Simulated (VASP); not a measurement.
# GaBiAs2 with PBEsol: from relaxation to properties, part 3 of 4

Aim: relax GaBiAs2, then compute properties on the relaxed cell. The cell is invented: it takes the structure of COD entry 9008845, GaAs (space group 216 there), with some of its atoms replaced by other elements, volume scaled by an estimate. It may not be a known or stable phase.

VASP 6.6.1, plane waves and PAW; the level of theory is named at each step.

Still holding for the runs below: The k-mesh is coarse for a metal.

So far, gap on the k-mesh (eV): step 2 (rough relaxation of the start cell) 0.315. The relaxed cell has a = 4.032, c = 24.328 Å (conventional setting).

### Step 5. Density, ELF and potential (PBEsol)

Level of this step: PBEsol; plane waves and PAW (Bi_d, As, Ga_d); invented cell (VASP).

The relaxed cell gets a fresh self-consistent run, on a basis set for its own volume, to fix the density and to check the remaining stress.

INCAR

```
SYSTEM = GaBiAs2
PREC = Accurate
ENCUT = 400
EDIFF = 1E-06
NELM = 100
ISMEAR = -1
SIGMA = 0.05
LREAL = .FALSE.
ALGO = Normal
GGA = PS
NBANDS = 25
LORBIT = 11
LWAVE = .FALSE.
LCHARG = .TRUE.
ISIF = 2
LELF = .TRUE.
LVHAR = .TRUE.
```

POSCAR

```
GaBiAs2
1.0
    2.0161644464      1.1640336925      8.1093992282
   -2.0161644464      1.1640336925      8.1093992282
    0.0000000000     -2.3280662423      8.1093991959
Bi As Ga
1 2 1
Direct
    0.5019893683      0.5019893683      0.5019893683
    0.6388801681      0.6388801681      0.6388801680
    0.1069079208      0.1069079208      0.1069079209
    0.0022225428      0.0022225428      0.0022225427
```

KPOINTS

```
Automatic mesh
0
Gamma
7 7 7
0 0 0
```

Potentials, in the order of the species: Bi_d, As and Ga_d (PBE family, release 64).

Launch:

```sh
$ mpirun -np 2 vasp_std
```

Output:

```text
[banner, memory and clock lines left out]
running    2 mpi-ranks, on    1 nodes
 distrk:  each k-point on    2 cores,    1 groups
 distr:  one band on    1 cores,    2 groups

 POSCAR found type information on POSCAR BiAsGa
 POSCAR found :  3 types and       4 ions
 [... a notice as in an earlier step ...]

 LDA part: xc-table for (Slater+PW92), standard interpolation
|                                                                             |
|           W    W    AA    RRRRR   N    N  II  N    N   GGGG   !!!           |
|           W    W   A  A   R    R  NN   N  II  NN   N  G    G  !!!           |
|           W    W  A    A  R    R  N N  N  II  N N  N  G       !!!           |
|           W WW W  AAAAAA  RRRRR   N  N N  II  N  N N  G  GGG   !            |
|           WW  WW  A    A  R   R   N   NN  II  N   NN  G    G                |
|           W    W  A    A  R    R  N    N  II  N    N   GGGG   !!!           |
|                                                                             |
|     The number of bands has been changed from the values supplied in        |
|     The orbitals not found in the WAVECAR file will be initialized with     |
|     random numbers, which is usually adequate. For correlated               |
|     calculations, however, you should redo the groundstate calculation.     |
|     I found NBANDS = 25. Now, NBANDS = 26.                                  |
|                                                                             |

 POSCAR, INCAR and KPOINTS ok, starting setup
 FFT: planning ... GRIDC
 FFT: planning ... GRID_SOFT
 FFT: planning ... GRID
 WAVECAR not read
 entering main loop
       N       E                     dE             d eps       ncg     rms          rms(c)
DAV:   1     0.279254031119E+03    0.27925E+03   -0.16308E+04  2340   0.147E+03
DAV:   2     0.125303132525E+02   -0.26672E+03   -0.26102E+03  2438   0.372E+02
DAV:   3    -0.173276884265E+02   -0.29858E+02   -0.29344E+02  2896   0.127E+02
DAV:   4    -0.183478304346E+02   -0.10201E+01   -0.10147E+01  2764   0.256E+01
DAV:   5    -0.183792482855E+02   -0.31418E-01   -0.31406E-01  3074   0.423E+00    0.397E+00
DAV:   6    -0.177605065402E+02    0.61874E+00   -0.18155E+00  3024   0.818E+00    0.214E+00
DAV:   7    -0.177174554041E+02    0.43051E-01   -0.38869E-01  2692   0.276E+00    0.102E+00
DAV:   8    -0.177101872853E+02    0.72681E-02   -0.47697E-02  2736   0.151E+00    0.379E-01
DAV:   9    -0.177094745081E+02    0.71278E-03   -0.70753E-03  2872   0.606E-01    0.102E-01
DAV:  10    -0.177095539134E+02   -0.79405E-04   -0.89507E-04  2712   0.209E-01    0.485E-02
DAV:  11    -0.177096307117E+02   -0.76798E-04   -0.14437E-04  2854   0.838E-02    0.172E-02
DAV:  12    -0.177096371930E+02   -0.64813E-05   -0.23618E-05  2960   0.318E-02    0.110E-02
DAV:  13    -0.177096387544E+02   -0.15614E-05   -0.63003E-06  2302   0.167E-02    0.233E-03
DAV:  14    -0.177096391302E+02   -0.37585E-06   -0.72626E-07  1608   0.614E-03
   1 F= -.17709639E+02 E0= -.17706343E+02  d E =-.659300E-02
```

Run time: 3.9 min. Hardware: 2 MPI ranks of AMD EPYC 7R43, shared host; peak memory 0.57 GiB; 7.7 min of CPU time.

Parts of OUTCAR (step 5):

```text
   k-points           NKPTS =     44   k-points in BZ     NKDIM =     44   number of bands    NBANDS=     26

   NELECT =      38.0000    total number of electrons

 E-fermi :   4.0222

 k-point     1 :       0.0000    0.0000    0.0000
  band No.  band energies     occupation
    ...
     15       2.2429      2.00000
     16       2.7821      2.00000
     17       2.7821      2.00000
     18       3.6298      1.99922
     19       3.6298      1.99922
     20       4.7256      0.00000
     21       5.4497      0.00000
     22       6.1258      0.00000
     23       6.1258      0.00000
     24       8.3927      0.00000
    ...

  Total       -0.0359087     -0.0359087     -0.0009725      0.0000000     -0.0000000      0.0000000
  in kB       -0.5038235     -0.5038237     -0.0136451      0.0000000     -0.0000000      0.0000000
  external PRESSURE =      -0.3404307 kB  Pullay stress =       0.0000000 kB

 POSITION                                       TOTAL-FORCE (eV/Angst)
 -----------------------------------------------------------------------------------
      0.00000      0.00000     12.21250         0.000000      0.000000      0.000801
      0.00000      0.00000     15.54280         0.000000     -0.000000     -0.002449
      0.00000      0.00000      2.60088         0.000000      0.000000      0.009666
      0.00000      0.00000      0.05407         0.000000     -0.000000     -0.008018
 -----------------------------------------------------------------------------------
    total drift:                                0.000000     -0.000020      0.001241

  FREE ENERGIE OF THE ION-ELECTRON SYSTEM (eV)
  ---------------------------------------------------
  free  energy   TOTEN  =       -17.7096391302 eV

  energy  without entropy=      -17.7030461351  energy(sigma->0) =      -17.70634263

[... 8 parts as in an earlier step ...]

[... 8 further parts left out ...]
```

Numbers from this step:

* SCF cycles: 14
* bands: 26
* pressure: -0.03404 GPa

Valence electrons inside each PAW sphere by angular momentum. Sphere charges, by row:

```tsv
atom	s (e)	p (e)	d (e)	tot (e)
Bi1	1.556	1.298	9.929	12.78
As2	1.237	1.526	0.025	2.787
As3	1.272	1.436	0.031	2.738
Ga4	0.898	0.758	9.993	11.65
```

ELF in the ac plane of the cell as run, not the conventional one, at fractional y = 0.002, with atoms of Ga within 0.2 Å of it. It is the smooth field of the valence electrons, not physical close to the nuclei.

Values, 12 rows by 16 columns, each cell a mean:
```
0.11 0.08 0.26 0.51 0.74 0.80 0.76 0.55 0.25 0.11 0.06 0.03 0.03 0.08 0.19 0.21
0.23 0.20 0.20 0.29 0.36 0.51 0.65 0.62 0.41 0.20 0.13 0.09 0.05 0.03 0.05 0.15
0.11 0.23 0.31 0.35 0.32 0.28 0.24 0.32 0.32 0.22 0.16 0.15 0.12 0.07 0.03 0.03
0.03 0.08 0.22 0.38 0.46 0.46 0.30 0.12 0.09 0.10 0.11 0.13 0.15 0.12 0.07 0.03
0.04 0.03 0.06 0.22 0.44 0.57 0.53 0.33 0.12 0.04 0.05 0.12 0.18 0.18 0.13 0.08
0.11 0.07 0.04 0.07 0.23 0.45 0.56 0.54 0.39 0.18 0.06 0.11 0.28 0.39 0.33 0.20
0.35 0.18 0.11 0.07 0.07 0.21 0.44 0.55 0.56 0.46 0.26 0.13 0.25 0.56 0.66 0.57
0.74 0.55 0.30 0.18 0.12 0.07 0.16 0.36 0.51 0.57 0.54 0.37 0.23 0.42 0.72 0.80
0.81 0.77 0.68 0.42 0.23 0.15 0.08 0.10 0.24 0.40 0.52 0.44 0.33 0.30 0.52 0.80
0.82 0.79 0.73 0.74 0.52 0.26 0.14 0.07 0.05 0.12 0.27 0.37 0.35 0.29 0.29 0.51
0.44 0.78 0.81 0.74 0.76 0.58 0.27 0.12 0.06 0.03 0.06 0.16 0.27 0.26 0.12 0.18
0.16 0.34 0.68 0.83 0.81 0.78 0.59 0.27 0.11 0.05 0.03 0.03 0.11 0.22 0.20 0.09
```
Columns run along a (8.4 Å), rows up along c (8.4 Å). Atoms in or near the plane, at fractional coordinates: Ga at (0.00, 0.00).

Electrostatic potential energy in the ac plane of the cell as run, not the conventional one, at fractional y = 0.002, with atoms of Ga within 0.2 Å of it. With pseudopotentials it is smooth inside the atoms' cores, unlike the true potential.

Ten even steps from '0' (-45 eV) to '9' (4 eV), each cell a mean:
```
001588754789999999999962
200268887789999999999986
631137998889999999999999
975336899999999999999999
998655799999999999999999
999987889999999999999999
999999889999999999999999
999999999999999999999999
999999999999999999999999
999999999999999999999999
999999999999999999999999
999999999999999999999999
999999999999999999999889
899999999999999999999888
678999999999999999999875
136899999999999999999974
101589999999999998889986
400048999999999998766888
730004899999999999743478
873010489999999999852136
587300058999999999974101
158730016899999999997200
015885114899999999999620
```
Columns run along a (8.4 Å; values clipped at the 3rd and 97th percentile), rows up along c (8.4 Å). Atoms in or near the plane, at fractional coordinates: Ga at (0.00, 0.00).

Valence density in the ac plane of the cell as run, not the conventional one, at fractional y = 0.002, with atoms of Ga within 0.2 Å of it. It is the smooth field of the valence electrons, not physical close to the nuclei.

Values in e/Å³, 12 rows by 16 columns, each cell a mean:
```
 9  9  2  0  0  0  0  0  0  0  0  0  0  0  0  2
 1  3  4  1  0  0  0  0  0  0  0  0  0  0  0  0
 0  0  1  1  0  0  0  0  0  0  0  0  0  0  0  0
 0  0  0  0  0  0  0  0  0  0  0  0  0  0  0  0
 0  0  0  0  0  0  0  0  0  0  0  0  0  0  0  0
 0  0  0  0  0  0  0  0  0  0  0  0  0  0  0  0
 0  0  0  0  0  0  0  0  0  0  0  0  0  0  0  0
 0  0  0  0  0  0  0  0  0  0  0  0  0  0  0  0
 1  1  0  0  0  0  0  0  0  0  0  0  0  0  0  0
 0  0  0  0  0  0  0  0  0  0  0  0  1  1  1  0
 1  0  0  0  1  0  0  0  0  0  0  0  0  2  6  4
 9  2  0  1  1  1  0  0  0  0  0  0  0  0  3 11
```
Columns run along a (8.4 Å), rows up along c (8.4 Å). Atoms in or near the plane, at fractional coordinates: Ga at (0.00, 0.00).

In this run the pressure is -0.03 GPa, small enough to go on.

### Step 6. Bands along the symmetry lines (PBEsol)

Levels along the symmetry lines show where the bands peak and cross; KPOINTS_OPT computes them in the converged potential.

INCAR

```
SYSTEM = GaBiAs2
PREC = Accurate
ENCUT = 400
EDIFF = 1E-06
NELM = 100
ISMEAR = -1
SIGMA = 0.05
LREAL = .FALSE.
ALGO = Normal
GGA = PS
NBANDS = 33
LORBIT = 11
LWAVE = .FALSE.
LCHARG = .FALSE.
KPAR = 2
```

POSCAR is that of step 5.

KPOINTS is that of step 5.

KPOINTS_OPT

```
Line mode
16
Line-mode
Reciprocal
  0.00000000   0.00000000   0.00000000 GAMMA
  0.50000000   0.00000000   0.00000000 L

  0.50000000   0.00000000   0.00000000 L
  0.50000000   0.18040273  -0.18040273 B1

  0.81959727   0.50000000   0.18040273 B
  0.50000000   0.50000000   0.50000000 Z

  0.50000000   0.50000000   0.50000000 Z
  0.00000000   0.00000000   0.00000000 GAMMA

  0.00000000   0.00000000   0.00000000 GAMMA
  0.34020136   0.00000000  -0.34020136 X

  0.65979864   0.34020136   0.00000000 Q
  0.50000000   0.50000000   0.00000000 F

  0.50000000   0.50000000   0.00000000 F
  0.65979864   0.65979864   0.18040273 P1

  0.65979864   0.65979864   0.18040273 P1
  0.50000000   0.50000000   0.50000000 Z

  0.50000000   0.00000000   0.00000000 L
  0.81959727   0.34020136   0.34020136 P
```

Launch:

```sh
$ mpirun -np 2 vasp_std
```

Output:

```text
[... set-up lines as in an earlier step ...]
 entering main loop
       N       E                     dE             d eps       ncg     rms          rms(c)
DAV:   1     0.297976451447E+03    0.29798E+03   -0.15532E+04  3116   0.117E+03
DAV:   2     0.176304758714E+02   -0.28035E+03   -0.26736E+03  2984   0.345E+02
DAV:   3    -0.170618816027E+02   -0.34692E+02   -0.34242E+02  3565   0.112E+02
DAV:   4    -0.183366175306E+02   -0.12747E+01   -0.12725E+01  3469   0.240E+01
DAV:   5    -0.183789153014E+02   -0.42298E-01   -0.42291E-01  4088   0.406E+00    0.397E+00
DAV:   6    -0.177628973837E+02    0.61602E+00   -0.15488E+00  3980   0.647E+00    0.216E+00
DAV:   7    -0.177175995531E+02    0.45298E-01   -0.32464E-01  3608   0.214E+00    0.102E+00
DAV:   9    -0.177094663290E+02    0.53403E-03   -0.55133E-03  4144   0.453E-01    0.932E-02
DAV:  10    -0.177095569210E+02   -0.90592E-04   -0.59203E-04  3374   0.135E-01    0.463E-02
DAV:  11    -0.177096327633E+02   -0.75842E-04   -0.11944E-04  3576   0.615E-02    0.155E-02
DAV:  12    -0.177096375256E+02   -0.47623E-05   -0.12410E-05  3686   0.245E-02    0.877E-03
DAV:  13    -0.177096389397E+02   -0.14142E-05   -0.37762E-06  2928   0.111E-02    0.203E-03
DAV:  14    -0.177096391892E+02   -0.24946E-06   -0.50898E-07  2267   0.537E-03
   1 F= -.17709639E+02 E0= -.17706342E+02  d E =-.659349E-02
 Start KPOINTS_OPT (optional k-point list driver)
k-point batch [1-44\144]
       N       E                     dE             ncg
DAV:   1    -0.619941185573E+03   -0.34583E+05     3142
DAV:   2    -0.128018752679E+05   -0.12182E+05     3001
DAV:   3    -0.143205491446E+05   -0.15187E+04     3646
DAV:   4    -0.143747454363E+05   -0.54196E+02     3434
DAV:   5    -0.143765983705E+05   -0.18529E+01     4191
DAV:   6    -0.143766609339E+05   -0.62563E-01     3957
DAV:   7    -0.143766623362E+05   -0.14023E-02     4240
DAV:   8    -0.143766623662E+05   -0.30001E-04     3750
DAV:   9    -0.143766623668E+05   -0.52013E-06     2440
[...]
k-point batch [133-144\144]
       N       E                     dE             ncg
DAV:   1     0.251042815172E+05   -0.12498E+05      849
DAV:   2     0.218032502543E+05   -0.33010E+04      824
DAV:   3     0.213883753136E+05   -0.41487E+03      941
DAV:   4     0.213737232822E+05   -0.14652E+02      996
DAV:   5     0.213732163363E+05   -0.50695E+00     1144
DAV:   6     0.213732023445E+05   -0.13992E-01     1109
DAV:   7     0.213732017543E+05   -0.59017E-03     1184
DAV:   8     0.213732017458E+05   -0.84324E-05     1061
DAV:   9     0.213732017457E+05   -0.15663E-06      664
```

It took 14 min on 2 MPI ranks; peak memory 0.86 GiB.

OUTCAR, selected parts (step 6):

```text
   k-points           NKPTS =     44   k-points in BZ     NKDIM =     44   number of bands    NBANDS=     33

   NELECT =      38.0000    total number of electrons

 E-fermi :   4.0222

 k-point     1 :       0.0000    0.0000    0.0000
  band No.  band energies     occupation
    ...
     15       2.2429      2.00000
     16       2.7821      2.00000
     17       2.7821      2.00000
     18       3.6298      1.99922
     19       3.6298      1.99922
     20       4.7256      0.00000
     21       5.4497      0.00000
     22       6.1258      0.00000
     23       6.1258      0.00000
     24       8.3928      0.00000
    ...

  Total       -0.0297320     -0.0297320      0.0058676      0.0000000      0.0000000      0.0000000
  in kB       -0.4171601     -0.4171602      0.0823260      0.0000000      0.0000000      0.0000000
  external PRESSURE =      -0.2506648 kB  Pullay stress =       0.0000000 kB

 POSITION                                       TOTAL-FORCE (eV/Angst)
 -----------------------------------------------------------------------------------
      0.00000      0.00000     12.21250         0.000000      0.000000      0.000813
      0.00000      0.00000     15.54280         0.000000     -0.000000     -0.002453
      0.00000      0.00000      2.60088         0.000000      0.000000      0.009679
      0.00000      0.00000      0.05407         0.000000     -0.000000     -0.008039
 -----------------------------------------------------------------------------------
    total drift:                                0.000000     -0.000020      0.001275

  FREE ENERGIE OF THE ION-ELECTRON SYSTEM (eV)
  ---------------------------------------------------
  free  energy   TOTEN  =       -17.7096391892 eV

  energy  without entropy=      -17.7030457042  energy(sigma->0) =      -17.70634245

[... 7 parts as in an earlier step ...]

[... 9 further parts left out ...]
```

Spin-orbit coupling is off here; with elements this heavy it splits and shifts levels by tenths of an eV or more.

This step gave:

```
bands    : 33
pressure : -0.02507 GPa
```

Electronic bands along the path, in eV, zero at the Fermi level; # counts the bands kept:

```tsv
point	#4	#5	#6	#7	#8	#9	#10	#11
Γ	-1.24	-1.24	-0.39	-0.39	0.70	1.43	2.10	2.10
0.47 of the way	-2.22	-1.98	-1.25	-0.94	0.57	2.14	2.81	2.99
L	-3.57	-2.62	-1.94	-0.06	0.38	1.64	1.91	3.03
0.53 of the way	-3.67	-3.30	-2.79	-0.29	1.13	1.59	2.64	3.71
B1	-3.83	-3.32	-2.85	-0.85	0.63	1.52	3.28	4.52
jump to B	-3.83	-3.32	-2.85	-0.85	0.63	1.52	3.28	4.52
0.53 of the way	-3.05	-2.46	-1.80	-0.20	1.36	1.86	2.94	3.32
Z	-1.15	-0.55	-0.55	-0.22	0.87	1.07	2.27	2.27
0.47 of the way	-1.20	-0.85	-0.48	-0.48	0.77	1.27	2.20	2.20
Γ	-1.24	-1.24	-0.39	-0.39	0.70	1.43	2.10	2.10
0.47 of the way	-2.79	-2.24	-1.61	-1.12	1.33	2.17	2.88	3.36
X	-3.84	-3.33	-2.86	-0.82	0.78	1.36	3.40	4.32
jump to Q	-3.84	-3.33	-2.86	-0.82	0.78	1.36	3.40	4.32
0.53 of the way	-3.39	-3.07	-2.45	-1.18	0.07	1.89	2.76	3.49
F	-2.73	-2.70	-1.75	-1.73	-0.29	1.44	2.61	2.67
0.53 of the way	-2.85	-2.72	-1.76	-1.56	-0.23	1.45	2.57	2.69
P1	-3.07	-2.70	-1.79	-1.25	-0.11	1.47	2.48	2.75
0.47 of the way	-2.99	-2.12	-1.27	-0.60	0.92	2.03	2.73	2.76
Z	-1.15	-0.55	-0.55	-0.22	0.87	1.07	2.27	2.27
jump to L	-3.57	-2.62	-1.94	-0.06	0.38	1.64	1.91	3.03
0.47 of the way	-3.45	-2.65	-1.90	-0.48	0.29	1.54	2.13	2.94
P	-3.07	-2.70	-1.79	-1.25	-0.11	1.47	2.48	2.75
```

Of the projections kept (Bi, As, Ga), the largest for each band there; the rest of the weight can lie on other orbitals:

```tsv
point	#4	#5	#6	#7	#8	#9	#10	#11
Γ	As 0.63	As 0.63	As 0.67	As 0.67	As 0.45	As 0.40	Bi 0.71	Bi 0.71
L	As 0.52	As 0.54	As 0.59	As 0.78	Bi 0.47	Ga 0.43	As 0.36	Bi 0.56
B1	As 0.55	As 0.55	Bi 0.46	As 0.71	As 0.41	As 0.47	Bi 0.48	As 0.54
B	As 0.55	As 0.55	Bi 0.46	As 0.71	As 0.41	As 0.47	Bi 0.48	As 0.54
Z	As 0.64	As 0.65	As 0.65	As 0.57	As 0.48	As 0.48	Bi 0.70	Bi 0.70
Γ	As 0.63	As 0.63	As 0.67	As 0.67	As 0.45	As 0.40	Bi 0.71	Bi 0.71
```

There is no gap at this level.

(Part 3 of 4 ends here.)

[Lines on the potential files, build, host, timing and source positions are cut from VASP's logs without a mark.]

[Logs are printed without paths, hosts, clocks, repeated set-up lines and the standing remarks that a program may print on its own settings, such as how far it seeks lower states.]

[Hosts, paths, dates, database ids (printed as entryN), source tags and the programs' standing remarks are cut or masked in the printed files.]

[A measured line is paired with the nearest computed mode of its activity, which favours agreement.]

[In band tables of VASP the shares of atoms and orbitals are scaled to a sum of 1 inside the atoms' spheres.]
